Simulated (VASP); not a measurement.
# MgO: deformation potentials, by functional

MgO, Fm-3m (no. 225), 2 atoms in the cell.

| Functional | Valence deformation potential b (eV) | Valence deformation potential d (eV) | Time (s) |
|---|---|---|---|
| PBE | 0.75 | -4.25 | 209 |
| LDA | 0.69 | -4.56 | 212 |
| PBEsol | 0.72 | -4.37 | 218 |

## Input of the first row

INCAR.step1:
```
SYSTEM = MgO
PREC = Accurate ; ENCUT = 520
EDIFF = 1E-8 ; LREAL = .False.
LASPH = .True. ; LWAVE = .False.
LCHARG = .False. ; ALGO = Normal
NELM = 100 ; ISMEAR = 0
SIGMA = 0.01 ; EFERMI = MIDGAP
GGA = PE ; IBRION = 2
ISIF = 3 ; NSW = 60
EDIFFG = -0.001
```

INCAR.step2, as INCAR.step1 but for:
```
- IBRION = 2
- ISIF = 3
- NSW = 60
- EDIFFG = -0.001
+ ISYM = 0
+ NBANDS = 12
```

INCAR.step3, as INCAR.step2 but for:
```
- ISYM = 0
+ ICORELEVEL = 1
```

INCAR.step5, as INCAR.step3 but for:
```
- ICORELEVEL = 1
- NBANDS = 12
+ IBRION = 2
+ ISIF = 2
+ NSW = 40
+ EDIFFG = -0.001
```

KPOINTS.step1:
```
k-points
0
Gamma
  12 12 12
```

KPOINTS.step2:
```
k-points
0
Gamma
  14 14 14
```

KPOINTS.step3:
```
k-points
0
Gamma
  9 9 9
```

KPOINTS_OPT:
```
Gamma, valence top, conduction bottom
3
Reciprocal
 0.0000000000  0.0000000000  0.0000000000 1
 0.0000000000  0.0000000000  0.0000000000 1
 0.0000000000  0.0000000000  0.0000000000 1
```

POSCAR.step1:
```
MgO
1.0
    0.0000000000      2.0970013927      2.0970013927
    2.0970013927      0.0000000000      2.0970013927
    2.0970013927      2.0970013927      0.0000000000
Mg O
1 1
Direct
    0.0000000000      0.0000000000      0.0000000000
    0.5000000000      0.5000000000      0.5000000000
```

POSCAR.step2:
```
Mg O
 1.0000000000000000
     0.0000000000000000    2.1233369991081479    2.1233369991081479
     2.1233369991081479   -0.0000000000000000    2.1233369991081479
     2.1233369991081479    2.1233369991081479   -0.0000000000000000
 Mg  O
   1   1
Direct
  0.0000000000000000  0.0000000000000000 -0.0000000000000000
  0.5000000000000000  0.5000000000000000  0.5000000000000000
```

POSCAR.step3:
```
Mg O
 1.0000000000000000
     0.0000000000000000    2.1304147891051750    2.1091814191140936
     2.1304147891051750    0.0000000000000000    2.1091814191140936
     2.1304147891051750    2.1304147891051750    0.0000000000000000
 Mg  O
   1   1
Direct
  0.0000000000000000  0.0000000000000000 -0.0000000000000000
  0.5000000000000000  0.5000000000000000  0.5000000000000000
```

POSCAR.step4:
```
Mg O
 1.0000000000000000
     0.0000000000000000    2.1162592091111208    2.1374925791022021
     2.1162592091111208    0.0000000000000000    2.1374925791022021
     2.1162592091111208    2.1162592091111208    0.0000000000000000
 Mg  O
   1   1
Direct
  0.0000000000000000 -0.0000000000000000  0.0000000000000000
  0.5000000000000000  0.5000000000000000  0.5000000000000000
```

POSCAR.step5:
```
Mg O
 1.0000000000000000
    -0.0424667399821630    2.1021036291170665    2.1021036291170665
     2.1021036291170665   -0.0424667399821630    2.1021036291170665
     2.1021036291170665    2.1021036291170665   -0.0424667399821630
 Mg  O
   1   1
Direct
  0.0000000000000000  0.0000000000000000  0.0000000000000000
  0.4999999999999999  0.5000000000000001  0.5000000000000001
```

POSCAR.step6:
```
Mg O
   1.00000000000000
    -0.0424667399821630    2.1021036291170665    2.1021036291170665
     2.1021036291170665   -0.0424667399821630    2.1021036291170665
     2.1021036291170665    2.1021036291170665   -0.0424667399821630
  Mg              O
     1     1
Direct
     0.0000000000000000    0.0000000000000000    0.0000000000000000
     0.5000000000000000    0.5000000000000000    0.5000000000000000
```

POSCAR.step7:
```
Mg O
 1.0000000000000000
     0.0424667399821630    2.1445703690992293    2.1445703690992293
     2.1445703690992293    0.0424667399821630    2.1445703690992293
     2.1445703690992293    2.1445703690992293    0.0424667399821630
 Mg  O
   1   1
Direct
  0.0000000000000000  0.0000000000000000 -0.0000000000000000
  0.5000000000000000  0.5000000000000000  0.5000000000000000
```

POSCAR.step8:
```
Mg O
   1.00000000000000
     0.0424667399821630    2.1445703690992293    2.1445703690992293
     2.1445703690992293    0.0424667399821630    2.1445703690992293
     2.1445703690992293    2.1445703690992293    0.0424667399821630
  Mg              O
     1     1
Direct
     0.0000000000000000    0.0000000000000000    0.0000000000000000
     0.5000000000000000    0.5000000000000000    0.5000000000000000
```

Commands (each step's output is kept before the next begins):
```
cat potpaw_PBE.64/Mg/POTCAR potpaw_PBE.64/O/POTCAR > POTCAR
cp INCAR.step1 INCAR
cp KPOINTS.step1 KPOINTS
cp POSCAR.step1 POSCAR
mpirun -np 2 vasp_std > vasp.out
cp CONTCAR POSCAR
cp INCAR.step2 INCAR
cp KPOINTS.step2 KPOINTS
cp POSCAR.step2 POSCAR
mpirun -np 2 vasp_std > vasp.out
cp INCAR.step3 INCAR
cp KPOINTS.step3 KPOINTS
cp POSCAR.step3 POSCAR
mpirun -np 2 vasp_std > vasp.out
cp POSCAR.step4 POSCAR
mpirun -np 2 vasp_std > vasp.out
cp INCAR.step5 INCAR
cp POSCAR.step5 POSCAR
mpirun -np 2 vasp_std > vasp.out
cp INCAR.step3 INCAR
cp POSCAR.step6 POSCAR
mpirun -np 2 vasp_std > vasp.out
cp INCAR.step5 INCAR
cp POSCAR.step7 POSCAR
mpirun -np 2 vasp_std > vasp.out
cp INCAR.step3 INCAR
cp POSCAR.step8 POSCAR
mpirun -np 2 vasp_std > vasp.out
```

Changes of the last row against the first:
```
(all steps)
- GGA = PE
+ GGA = PS
```

VASP 6.6.1 took 209 s on 2 cores (Intel Xeon Platinum 8175M @ 2.50GHz (Skylake/Cascade Lake)), a shared host.
